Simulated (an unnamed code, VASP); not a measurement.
# Cross-check of WSeS between VASP and the unnamed code, part 2 of 2

Aim: how closely do two programs agree when they are given the same cell, functional and k mesh? Of the first pair: The structure shown is the start of the unnamed-code relaxation below; VASP solves that cell, so the two are compared at the walk's first step.

VASP 6.6.1 and the unnamed code.

So far: Starting point; the unnamed code: relaxation, PBE; VASP: single point, PBE, start cell, pair 1.

### Step 3. VASP: single point, PBE, start cell, pair 1 (continued)

Level of this step: PBE, no spin polarisation; plane waves and PAW (W, Se, S) (VASP).

Numbers of over 12 decimals in the logs are rounded to 6 here.

OUTCAR, selected parts (step 3):

```text
ion  position               nearest neighbor table
   1  0.000  0.000  0.316-   2 2.50   3 2.50   2 2.50   3 2.50   2 2.50   3 2.50
   2  0.333  0.667  0.369-   1 2.50   1 2.50   1 2.50
   3  0.333  0.667  0.262-   1 2.50   1 2.50   1 2.50

  LATTYP: Found a hexagonal cell.
 ALAT       =     3.2954030000
 C/A-ratio  =     9.1875910169

 Subroutine GETGRP returns: Found  6 space group operations
 (whereof  6 operations were pure point group operations)

The static configuration has the point symmetry C_3v.

 Found     12 irreducible k-points:

   k-points           NKPTS =     12   k-points in BZ     NKDIM =     12   number of bands    NBANDS=     15

   dimension x,y,z NGX =    28 NGY =   28 NGZ =  240
   dimension x,y,z NGXF=    56 NGYF=   56 NGZF=  480

   ENCUT  =  520.0 eV  38.22 Ry    6.18 a.u.   6.13  6.13 56.29*2*pi/ulx,y,z

   NELECT =      18.0000    total number of electrons

 k-points in reciprocal lattice and weights: Automatic mesh
   0.00000000  0.00000000  0.00000000       0.012
   0.11111111  0.00000000  0.00000000       0.074
   0.22222222  0.00000000  0.00000000       0.074
   0.33333333  0.00000000  0.00000000       0.074
   0.44444444  0.00000000  0.00000000       0.074
   0.11111111  0.11111111  0.00000000       0.074
   0.22222222  0.11111111  0.00000000       0.148
   0.33333333  0.11111111  0.00000000       0.148
   0.44444444  0.11111111  0.00000000       0.074
   0.22222222  0.22222222  0.00000000       0.074
   0.33333333  0.22222222  0.00000000       0.148
   0.33333333  0.33333333  0.00000000       0.025

 dipolmoment           0.000000      0.000000     -0.031082 electrons x Angstroem

 average (electrostatic) potential at core
       1 -49.1410       2 -61.5468       3 -94.6955

 E-fermi :  -2.5349

 k-point     1 :       0.0000    0.0000    0.0000
  band No.  band energies     occupation
    ...
      5      -5.8929      2.00000
      6      -5.2655      2.00000
      7      -4.7546      2.00000
      8      -4.7546      2.00000
      9      -3.3861      2.00000
     10      -0.7714      0.00000
     11      -0.7714      0.00000
     12      -0.0380      0.00000
     13      -0.0380      0.00000
     14       1.1390      0.00000
    ...

 k-point     2 :       0.1111    0.0000    0.0000
  band No.  band energies     occupation
    ...
      5      -5.7960      2.00000
      6      -5.7211      2.00000
      7      -5.0345      2.00000
      8      -4.5631      2.00000
      9      -3.4964      2.00000
     10      -0.9962      0.00000
     11      -0.7226      0.00000
     12      -0.5359      0.00000
     13       0.0342      0.00000
     14       1.5926      0.00000
    ...

 k-point     3 :       0.2222    0.0000    0.0000
  band No.  band energies     occupation
    ...
      5      -6.6405      2.00000
      6      -5.6081      2.00000
      7      -5.2734      2.00000
      8      -4.7661      2.00000
      9      -3.9655      2.00000
     10      -1.1946      0.00000
     11      -0.9217      0.00000
     12      -0.5659      0.00000
     13       0.4857      0.00000
     14       2.2675      0.00000
    ...

  Total       -1.3210311     -1.3210313     -0.4792585      0.0000002     -0.0000000      0.0000000
  in kB       -7.4330265     -7.4330280     -2.6966368      0.0000013     -0.0000000      0.0000000
  external PRESSURE =      -5.8542304 kB  Pullay stress =       0.0000000 kB

  energy-cutoff  :      520.00
  volume of cell :      284.75
      direct lattice vectors                 reciprocal lattice vectors
     3.295403000  0.000000000  0.000000000     0.303453022  0.175198720  0.000000000
    -1.647702000  2.853903000  0.000000000     0.000000000  0.350397333  0.000000000
     0.000000000  0.000000000 30.276815000     0.000000000  0.000000000  0.033028573

 POSITION                                       TOTAL-FORCE (eV/Angst)
 -----------------------------------------------------------------------------------
      0.00000      0.00000      9.56250        -0.000000      0.000000     -2.509453
     -0.00000      1.90260     11.18170         0.000000      0.000000      1.112226
     -0.00000      1.90260      7.94330         0.000000      0.000000      1.397227
 -----------------------------------------------------------------------------------
    total drift:                               -0.000303     -0.000001     -0.000070

  FREE ENERGIE OF THE ION-ELECTRON SYSTEM (eV)
  ---------------------------------------------------
  free  energy   TOTEN  =       -22.5370011786 eV

  energy  without entropy=      -22.5370011588  energy(sigma->0) =      -22.53700117

 vacuum level on the upper side and lower side of the slab         1.863         2.461

 total charge
# of ion       s       p       d       tot
------------------------------------------
    1        0.535   0.624   4.131   5.289
    2        1.473   2.380   0.075   3.928
    3        1.360   2.306   0.000   3.666
--------------------------------------------------
tot          3.368   5.310   4.206  12.883

[... 3 further parts left out ...]
```

### Step 4. Comparison

Known differences besides the potentials themselves: the unnamed code cuts the interaction across the vacuum, VASP repeats the sheet with a dipole correction (LDIPOL); the data sets hold 36 valence electrons in the unnamed code (on its default PAW (the set named soft_2) files) and 18 in VASP; the cutoff is 420 eV in the unnamed code and 520 eV in VASP. Total energies have different zeros and are not compared.

Forces (eV/Å; atoms numbered as in POSCAR):

```tsv
atom	unnamed code x, y, z	VASP x, y, z
W1	0.000, 0.000, -2.490	0.000, 0.000, -2.509
Se2	0.000, 0.000, 1.163	0.000, 0.000, 1.112
S3	0.000, 0.000, 1.327	0.000, 0.000, 1.397
```

The forces differ by 30 meV/Å r.m.s., which is 2.9 % of the r.m.s. force of 1.027 eV/Å (both taken over all components). Where the cell holds vacuum, a pressure given here is an average over it and none of the material.

### Step 5. The unnamed code: relaxation, PBE

This run makes the geometry at which the two programs are then compared.

The structure compared here is the end of the unnamed-code relaxation.

This is the run of step 2 again, met here at its other cell.

### Step 6. VASP: single point, PBE, relaxed cell, pair 2

The same cell, functional, mesh and smearing now go to VASP, with its own data sets.

The input, INCAR:

```
SYSTEM = WSeS
PREC = Accurate
ENCUT = 520
EDIFF = 1E-06
NELM = 120
ISMEAR = -1
SIGMA = 0.05
LREAL = .FALSE.
ALGO = Normal
GGA = PE
NBANDS = 15
LASPH = .TRUE.
LORBIT = 11
LWAVE = .FALSE.
LCHARG = .FALSE.
ISIF = 2
LDIPOL = .TRUE.
IDIPOL = 3
DIPOL = 0.5 0.5 0.316
LVHAR = .TRUE.
GGA_COMPAT = .FALSE.
EFERMI = MIDGAP
NELMDL = -8
```

The input, POSCAR:

```
WSeS
1.0
    3.2518854072     -0.0000000028      0.0000000000
   -1.6259427011      2.8162153742      0.0000000000
    0.0000000000      0.0000000000     30.2768151250
W Se S
1 1 1
Direct
    0.0000000000      0.0000000000      0.3139007477
    0.3333333333      0.6666666667      0.3704825065
    0.3333333333      0.6666666667      0.2631239351
```

The input, KPOINTS:

```
Automatic mesh
0
Gamma
9 9 1
0 0 0
```

PAW data sets: W, Se and S (PBE family, release 64).

Launch:

```bash
$ mpirun -np 1 vasp_std
```

The log of the run:

```text
[... set-up lines as in an earlier step ...]
 entering main loop
       N       E                     dE             d eps       ncg     rms          rms(c)
DAV:   1     0.136012055772E+03    0.13601E+03   -0.56151E+03   360   0.836E+02
DAV:   2    -0.593645845379E+01   -0.14195E+03   -0.13125E+03   619   0.162E+02
DAV:   3    -0.236012615572E+02   -0.17665E+02   -0.17541E+02   500   0.709E+01
DAV:   4    -0.239584615070E+02   -0.35720E+00   -0.35527E+00   487   0.127E+01
[...]
DAV:  25    -0.226692809805E+02   -0.30538E-05   -0.60599E-08   348   0.666E-04    0.289E-04
DAV:  26    -0.226692831878E+02   -0.22072E-05   -0.65508E-08   355   0.653E-04    0.260E-04
DAV:  27    -0.226692841523E+02   -0.96450E-06   -0.15987E-08   362   0.440E-04
   1 F= -.22669284E+02 E0= -.22669284E+02  d E =-.496170E-08
```

OUTCAR, selected parts (step 6):

```text
  Total       -0.1987420     -0.1987420     -0.2095792     -0.0000000      0.0000000      0.0000000
  in kB       -1.1483890     -1.1483890     -1.2110096     -0.0000000      0.0000000      0.0000000
  external PRESSURE =      -1.1692625 kB  Pullay stress =       0.0000000 kB

 POSITION                                       TOTAL-FORCE (eV/Angst)
 -----------------------------------------------------------------------------------
      0.00000      0.00000      9.50391         0.000000      0.000000     -0.022462
      0.00000      1.87748     11.21703        -0.000000      0.000000     -0.048360
      0.00000      1.87748      7.96655         0.000000     -0.000000      0.070822
 -----------------------------------------------------------------------------------
    total drift:                                0.000000     -0.000000      0.000027

  FREE ENERGIE OF THE ION-ELECTRON SYSTEM (eV)
  ---------------------------------------------------
  free  energy   TOTEN  =       -22.6692841523 eV

  energy  without entropy=      -22.6692841473  energy(sigma->0) =      -22.66928415

[... 1 part as in an earlier step ...]

[... 2 further parts left out ...]
[key lines of the parts left out:]
E-fermi :  -2.3644
```

### Step 7. Side by side

What differs besides the data sets and the points named for the pairs above, as far as they apply: the data sets hold 36 valence electrons in the unnamed code (on its default PAW (the set named soft_2) files) and 18 in VASP. Total energies have different zeros and are not compared.

The two programs side by side:

```tsv
quantity	unnamed code	VASP	difference
gap on the k mesh (eV)	1.699	1.688	+0.011
```

Forces (eV/Å; atoms numbered as in POSCAR):

```tsv
atom	unnamed code x, y, z	VASP x, y, z
W1	0.000, 0.000, -0.004	0.000, 0.000, -0.022
Se2	0.000, 0.000, -0.001	0.000, 0.000, -0.048
S3	0.000, 0.000, 0.005	0.000, 0.000, 0.071
```

The forces differ by 28 meV/Å r.m.s., where the r.m.s. force is 0.002 eV/Å in the unnamed code and 0.030 eV/Å in VASP: the atoms lie near their places of rest in the unnamed code, so a percentage would say little (all taken over all components). A gap on the mesh is an upper bound, since the band edges may lie between its points; neither run holds spin-orbit coupling, which can move the band edges of a compound of W. Where the cell holds vacuum, a pressure given here is an average over it and none of the material.

### Step 8. Results

```json
{
 "r.m.s. force difference (single point, PBE, start cell, pair 1)": "2.9 % of the r.m.s. force",
 "r.m.s. force difference (single point, PBE, relaxed cell, pair 2)": "28 meV/Å"
}
```

What this shows: The r.m.s. force difference is 28 meV/Å (single point, PBE, relaxed cell, pair 2), beyond the 12 meV/Å picked in this series as the mark of a large difference. The data sets hold unlike numbers of valence electrons (36 in the unnamed code and 18 in VASP), so part of the differences may come from the potentials. What causes the difference of the single point, PBE, relaxed cell, pair 2 pair stays open here. Such differences can come from data sets, numerical settings and the points named under the comparisons, not from the functional's error against experiment.

[Lines on the potential files, build, host, timing and source positions are cut from VASP's logs without a mark.]

[Logs are printed without paths, hosts, clocks, repeated set-up lines and the standing remarks that a program may print on its own settings, such as how far it seeks lower states.]

[Hosts, paths, dates, database ids (printed as entryN), source tags and the programs' standing remarks are cut or masked in the printed files.]

[VASP runs that did not converge can be left out without a line of their own.]
